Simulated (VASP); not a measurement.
# Si (P6_3/mmc) in VASP: single point with PBE+D3(BJ)

Aim: the single point of Si with PBE+D3(BJ).

Everything below comes from runs of VASP 6.6.1. Logs are shortened: lines on timing, memory, paths and dates and some standing lists are left out, and cuts for length are marked.

### Step 1. The cell of the first run

It takes space group P6_3/mmc (No. 194, hexagonal). The conventional cell has a = 3.816 Å, b = 3.816 Å, c = 6.313 Å, α = 90.00°, β = 90.00°, γ = 120.00°. Within 3.1 Å of Si (site symmetry 3m) lie 4 Si at 2.34 to 2.36 Å.

This isn't the form of Si at room conditions, which is diamond.

### Step 2. Single point, PBE+D3(BJ)

INCAR

```
SYSTEM = Si
ALGO = Normal ; EDIFF = 1E-7
ENCUT = 520 ; GGA = PE
ISIF = 2 ; ISMEAR = 0
IVDW = 12 ; LASPH = .TRUE.
LCHARG = .TRUE. ; LELF = .TRUE.
LREAL = .FALSE. ; LVHAR = .TRUE.
LWAVE = .FALSE. ; NBANDS = 16
NELM = 100 ; PREC = Accurate
SIGMA = 0.02
```

KPOINTS

```
k-points
0
G
  12 12 6
  0 0 0
```

POSCAR

```
Si
1.0
    3.8157951766      0.0000000000      0.0000000000
   -1.9078975883      3.3045755585      0.0000000000
    0.0000000000      0.0000000000      6.3133885795
Si
4
Direct
    0.3333333333      0.6666666667      0.0630962131
    0.6666666667      0.3333333333      0.5630962131
    0.3333333333      0.6666666667      0.4369037869
    0.6666666667      0.3333333333      0.9369037869
```

Potentials or basis: VASP PAW PBE potentials, release 64 (Si).

Started as:

```
$ cat potpaw_PBE.64/Si/POTCAR > POTCAR
$ mpirun -np 1 vasp_std > vasp.out
```

OUTCAR:

```text
SYSTEM = Si
   EDIFF = 1E-7
   ENCUT = 520
   GGA = PE
   ISIF = 2
   ISMEAR = 0
   IVDW = 12
   LASPH = .TRUE.
   LREAL = .FALSE.
   NELM = 100
   PREC = Accurate
 IVDW          = 12

 ion  position               nearest neighbor table
   1  0.333  0.667  0.063-   4 2.34   4 2.34   4 2.34   3 2.36
   2  0.667  0.333  0.563-   3 2.34   3 2.34   3 2.34   4 2.36
   3  0.333  0.667  0.437-   2 2.34   2 2.34   2 2.34   1 2.36
   4  0.667  0.333  0.937-   1 2.34   1 2.34   1 2.34   2 2.36

  LATTYP: Found a hexagonal cell.
 ALAT       =     3.8157951766
 C/A-ratio  =     1.6545407411

  Lattice vectors:

 A1 = (   3.8157951766,   0.0000000000,   0.0000000000)
 A2 = (  -1.9078975883,   3.3045755585,   0.0000000000)
 A3 = (   0.0000000000,   0.0000000000,   6.3133885795)

Analysis of symmetry for initial positions (statically):
=====================================================================
 Subroutine PRICEL returns:
 Original cell was already a primitive cell.

 Routine SETGRP: Setting up the symmetry group for a
 hexagonal supercell.

 Subroutine GETGRP returns: Found 24 space group operations
 (whereof 12 operations were pure point group operations)
 out of a pool of 24 trial point group operations.

The static configuration has the point symmetry D_3d.
 The point group associated with its full space group is D_6h.

Analysis of symmetry for dynamics (positions and initial velocities):
=====================================================================
 Subroutine PRICEL returns:
 Original cell was already a primitive cell.

 Routine SETGRP: Setting up the symmetry group for a
 hexagonal supercell.

 Subroutine GETGRP returns: Found 24 space group operations
 (whereof 12 operations were pure point group operations)
 out of a pool of 24 trial point group operations.

The dynamic configuration has the point symmetry D_3d.
 The point group associated with its full space group is D_6h.

 Subroutine INISYM returns: Found 24 space group operations
 (whereof 12 operations are pure point group operations),
 and found     1 'primitive' translations

----------------------------------------------------------------------------------------

                                     Primitive cell

  volume of cell :      79.6092

  direct lattice vectors                    reciprocal lattice vectors
     3.815795177  0.000000000  0.000000000     0.262068574  0.151305362  0.000000000
    -1.907897588  3.304575558  0.000000000     0.000000000  0.302610723  0.000000000
     0.000000000  0.000000000  6.313388579     0.000000000  0.000000000  0.158393545

  length of vectors
     3.815795177  3.815795177  6.313388579     0.302610723  0.302610723  0.158393545

  position of ions in fractional coordinates (direct lattice)
     0.333333333  0.666666667  0.063096213
     0.666666667  0.333333333  0.563096213
     0.333333333  0.666666667  0.436903787
     0.666666667  0.333333333  0.936903787

  ion indices of the primitive-cell ions
   primitive index   ion index
                 1           1
                 2           2
                 3           3
                 4           4

----------------------------------------------------------------------------------------

 KPOINTS: k-points

Automatic generation of k-mesh.
 Grid dimensions read from file:
 generate k-points for:   12   12    6

 Generating k-lattice:

  Cartesian coordinates                     Fractional coordinates (reciprocal lattice)
     0.021839048  0.012608780  0.000000000     0.083333333  0.000000000  0.000000000
     0.000000000  0.025217560  0.000000000     0.000000000  0.083333333  0.000000000
     0.000000000  0.000000000  0.026398924     0.000000000  0.000000000  0.166666667

  Length of vectors
     0.025217560  0.025217560  0.026398924

  Shift w.r.t. Gamma in fractional coordinates (k-lattice)
     0.000000000  0.000000000  0.000000000

 Subroutine IBZKPT returns following result:
 ===========================================

 Found     76 irreducible k-points:

 Following reciprocal coordinates:
            Coordinates               Weight
  0.000000  0.000000  0.000000      1.000000
  0.083333  0.000000  0.000000      6.000000
  0.166667  0.000000  0.000000      6.000000
  0.250000  0.000000  0.000000      6.000000
  0.333333  0.000000  0.000000      6.000000
  0.416667  0.000000  0.000000      6.000000
[... 16 lines left out ...]
  0.250000  0.000000  0.166667     12.000000
  0.333333  0.000000  0.166667     12.000000
 [... further k-points ...]
   k-points           NKPTS =     76   k-points in BZ     NKDIM =     76   number of bands    NBANDS=     16
   number of dos      NEDOS =    301   number of ions     NIONS =      4
   total plane-waves  NPLWV =  37632
   dimension x,y,z NGX =    28 NGY =   28 NGZ =   48
   dimension x,y,z NGXF=    56 NGYF=   56 NGZF=   96
   ions per type =               4
   NGX,Y,Z   is equivalent  to a cutoff of  12.20, 12.20, 12.64 a.u.
   NGXF,Y,Z  is equivalent  to a cutoff of  24.40, 24.40, 25.28 a.u.
 SYSTEM =  Si
   PREC   = accura    normal or accurate (medium, high low for compatibility)
   ISTART =      0    job   : 0-new  1-cont  2-samecut
   ICHARG =      2    charge: 1-file 2-atom 10-const
   ISPIN  =      1    spin polarized calculation?
   LNONCOLLINEAR =      F non collinear calculations
   LSORBIT =      F    spin-orbit coupling
   LASPH  =      T    aspherical Exc in radial PAW
   ENCUT  =  520.0 eV  38.22 Ry    6.18 a.u.   7.09  7.09 11.74*2*pi/ulx,y,z
   NELM   =    100;   NELMIN=  2; NELMDL= -5     # of ELM steps
   EDIFF  = 0.1E-06   stopping-criterion for ELM
   LREAL  =      F    real-space projection
   EDIFFG = 0.1E-05   stopping-criterion for IOM
   NSW    =      0    number of steps for IOM
   IBRION =     -1    ionic relax: 0-MD 1-quasi-New 2-CG
   NFREE  =      0    steps in history (QN), initial steepest desc. (CG)
   ISIF   =      2    stress and relaxation
   ISYM   =      2    0-nonsym 1-usesym 2-fastsym
   POTIM  = 0.5000    time-step for ionic-motion
   TEBEG  =    0.0;   TEEND  =   0.0 temperature during run
   PSTRESS=    0.0 pullay stress
   NELECT =      16.0000    total number of electrons
   NUPDOWN=      -1.0000    fix difference up-down
   EMIN   =  10.00;   EMAX   =-10.00  energy-range for DOS
   EFERMI =   0.00;   METHOD = LEGACY
   ISMEAR =     0;   SIGMA  =   0.02  broadening in eV -4-tet -1-fermi 0-gaus
   EFERMI_NEDOS =   21; number of points for ismear=-14 and -15
   IALGO  =     38    algorithm
   IMIX   =      4    mixing-type and parameters
     AMIX     =   0.40;   BMIX     =  1.00
     AMIX_MAG =   1.60;   BMIX_MAG =  1.00
  volume/ion in A,a.u.               =      19.90       134.31
  Fermi-wavevector in a.u.,A,eV,Ry     =   0.958945  1.812143 12.511587  0.919576
  Thomas-Fermi vector in A             =   2.088097
   LORBIT       =      0    0 simple, 1 ext, 2 COOP (PROOUT), +10 PAW based schemes
   GGA     = PE    functional components
   LHFCALC =     F    Hartree Fock is set to
   AEXX    =    0.0000 exact exchange contribution
   IVDW    =    12    specifies the selected vdW correction
   LEPSILON=     F    determine dielectric tensor
   LRPA    =     F    only Hartree local field effects (RPA)
 non-spin polarized calculation
 Gauss-broadening in eV      SIGMA  =   0.02
  energy-cutoff  :      520.00
  volume of cell :       79.61
 maximum number of plane-waves:      2172
   NGX = 15   NGY = 15   NGZ = 23

 number of electron      15.9999999 magnetization

 Free energy of the ion-electron system (eV)
  ---------------------------------------------------
  ext. energy  EPLUGINS =         0.00000000
  ---------------------------------------------------
  free energy    TOTEN  =       -21.63958980 eV

  energy without entropy =      -21.63958980  energy(sigma->0) =      -21.63958980

 E-fermi :   6.2711     XC(G=0):  -9.4281

 val. band max:        6.1493643452   @ k =   0.0000   0.0000   0.0000
 cond. band min:       6.5463226008   @ k =   0.5000   0.0000   0.0000
 fundamental gap:      0.3969582556
 Fermi energy:         6.2711103301

 k-point     1 :       0.0000    0.0000    0.0000
  band No.  band energies     occupation
      1      -6.1270      2.00000
      2      -3.8201      2.00000
      3      -1.1287      2.00000
      4       4.6185      2.00000
      5       4.6185      2.00000
      6       5.7795      2.00000
[... 8 lines left out ...]
     15      10.3284      0.00000
     16      12.0639      0.00000

 k-point     2 :       0.0833    0.0000    0.0000
  band No.  band energies     occupation
      1      -6.0453      2.00000
      2      -3.7367      2.00000
      3      -1.0838      2.00000
      4       3.9268      2.00000
      5       4.4463      2.00000
      6       5.5304      2.00000
[... 8 lines left out ...]
     15      10.6431      0.00000
     16      11.5512      0.00000

 k-point     3 :       0.1667    0.0000    0.0000
  band No.  band energies     occupation
      1      -5.8022      2.00000
      2      -3.4882      2.00000
      3      -0.9761      2.00000
      4       2.7301      2.00000
      5       4.0652      2.00000
      6       4.3010      2.00000
[... 8 lines left out ...]
     15      11.4717      0.00000
     16      11.7995      0.00000

 k-point     4 :       0.2500    0.0000    0.0000
  band No.  band energies     occupation
      1      -5.4055      2.00000
      2      -3.0810      2.00000
      3      -0.9300      2.00000
      4       1.6818      2.00000
      5       2.9822      2.00000
      6       3.6641      2.00000
[... 8 lines left out ...]
     15      12.1952      0.00000
     16      12.6329      0.00000
[... 324 lines left out ...]
 k-point    22 :       0.1667    0.0000    0.1667
  band No.  band energies     occupation
      1      -5.7121      2.00000
      2      -3.8226      2.00000
      3      -0.4902      2.00000
      4       2.8267      2.00000
      5       3.8809      2.00000
      6       4.1379      2.00000
[... 8 lines left out ...]
     15      11.2944      0.00000
     16      11.8748      0.00000

 k-point    23 :       0.2500    0.0000    0.1667
  band No.  band energies     occupation
      1      -5.3160      2.00000
      2      -3.4274      2.00000
      3      -0.4896      2.00000
      4       1.8338      2.00000
      5       2.6458      2.00000
      6       3.7379      2.00000
[... 8 lines left out ...]
     15      12.2555      0.00000
     16      12.4900      0.00000

 k-point    24 :       0.3333    0.0000    0.1667
  band No.  band energies     occupation
      1      -4.7869      2.00000
      2      -2.9100      2.00000
      3      -0.9025      2.00000
      4       1.3988      2.00000
      5       1.5047      2.00000
      6       3.4151      2.00000
[... 8 lines left out ...]
     15      13.3077      0.00000
     16      13.3720      0.00000

 [... further k-points ...]

------------------------ aborting loop because EDIFF is reached ----------------------------------------

 Edisp (eV)   -1.26144

 E8    (eV) :    -0.5225

  FORCE on cell =-STRESS in cart. coord.  units (eV):
  Direction    XX          YY          ZZ          XY          YZ          ZX
  --------------------------------------------------------------------------------------
  -------------------------------------------------------------------------------------
  Total      -0.03647    -0.03647    -0.04983     0.00000     0.00000     0.00000
  in kB      -0.73408    -0.73408    -1.00281     0.00000     0.00000     0.00000
  external pressure =       -0.82 kB  Pullay stress =        0.00 kB

 VOLUME and BASIS-vectors are now :
 -----------------------------------------------------------------------------
  energy-cutoff  :      520.00
  volume of cell :       79.61
      direct lattice vectors                 reciprocal lattice vectors
     3.815795177  0.000000000  0.000000000     0.262068574  0.151305362  0.000000000
    -1.907897588  3.304575558  0.000000000     0.000000000  0.302610723  0.000000000
     0.000000000  0.000000000  6.313388579     0.000000000  0.000000000  0.158393545

 POSITION                                       TOTAL-FORCE (eV/Angst)
 -----------------------------------------------------------------------------------
     -0.00000      2.20305      0.39835         0.000000      0.000000     -0.000807
      1.90790      1.10153      3.55505        -0.000000      0.000000     -0.000807
     -0.00000      2.20305      2.75834        -0.000000     -0.000000      0.000807
      1.90790      1.10153      5.91504         0.000000      0.000000      0.000807
 -----------------------------------------------------------------------------------
    total drift:                                0.000000     -0.000000      0.000000

  FREE ENERGIE OF THE ION-ELECTRON SYSTEM (eV)
  ---------------------------------------------------
  free  energy   TOTEN  =       -22.9010328791 eV

  energy  without entropy=      -22.9010328791  energy(sigma->0) =      -22.90103288
```

It took 2 min on 1 thread of Intel Xeon 8259CL, shared host; peak memory 0.23 GiB.

What came out:

* Free energy: -22.9010 eV
* Pressure: -0.1 GPa
* Band gap on the k mesh: 0.40 eV (least direct gap 1.07 eV)
* Dispersion energy per atom: -0.315 eV

Levels at points of the mesh, in eV from the valence-band top:
```tsv
k point	band 6	band 7	band 8	band 9	band 10	band 11
(0.00, 0.00, 0.00)	-0.37	0.00	0.00	1.07	2.00	2.00
(0.50, 0.00, 0.00)	-3.08	-3.03	-1.45	0.40	2.36	2.97
(0.00, 0.00, 0.50)	-0.93	-0.93	-0.93	1.85	1.85	2.98
(0.50, 0.00, 0.50)	-2.48	-2.44	-2.44	0.92	0.92	1.64
```

Caveat: semilocal functionals underestimate gaps, and a narrow one can read as zero. A k mesh can miss the band edges.
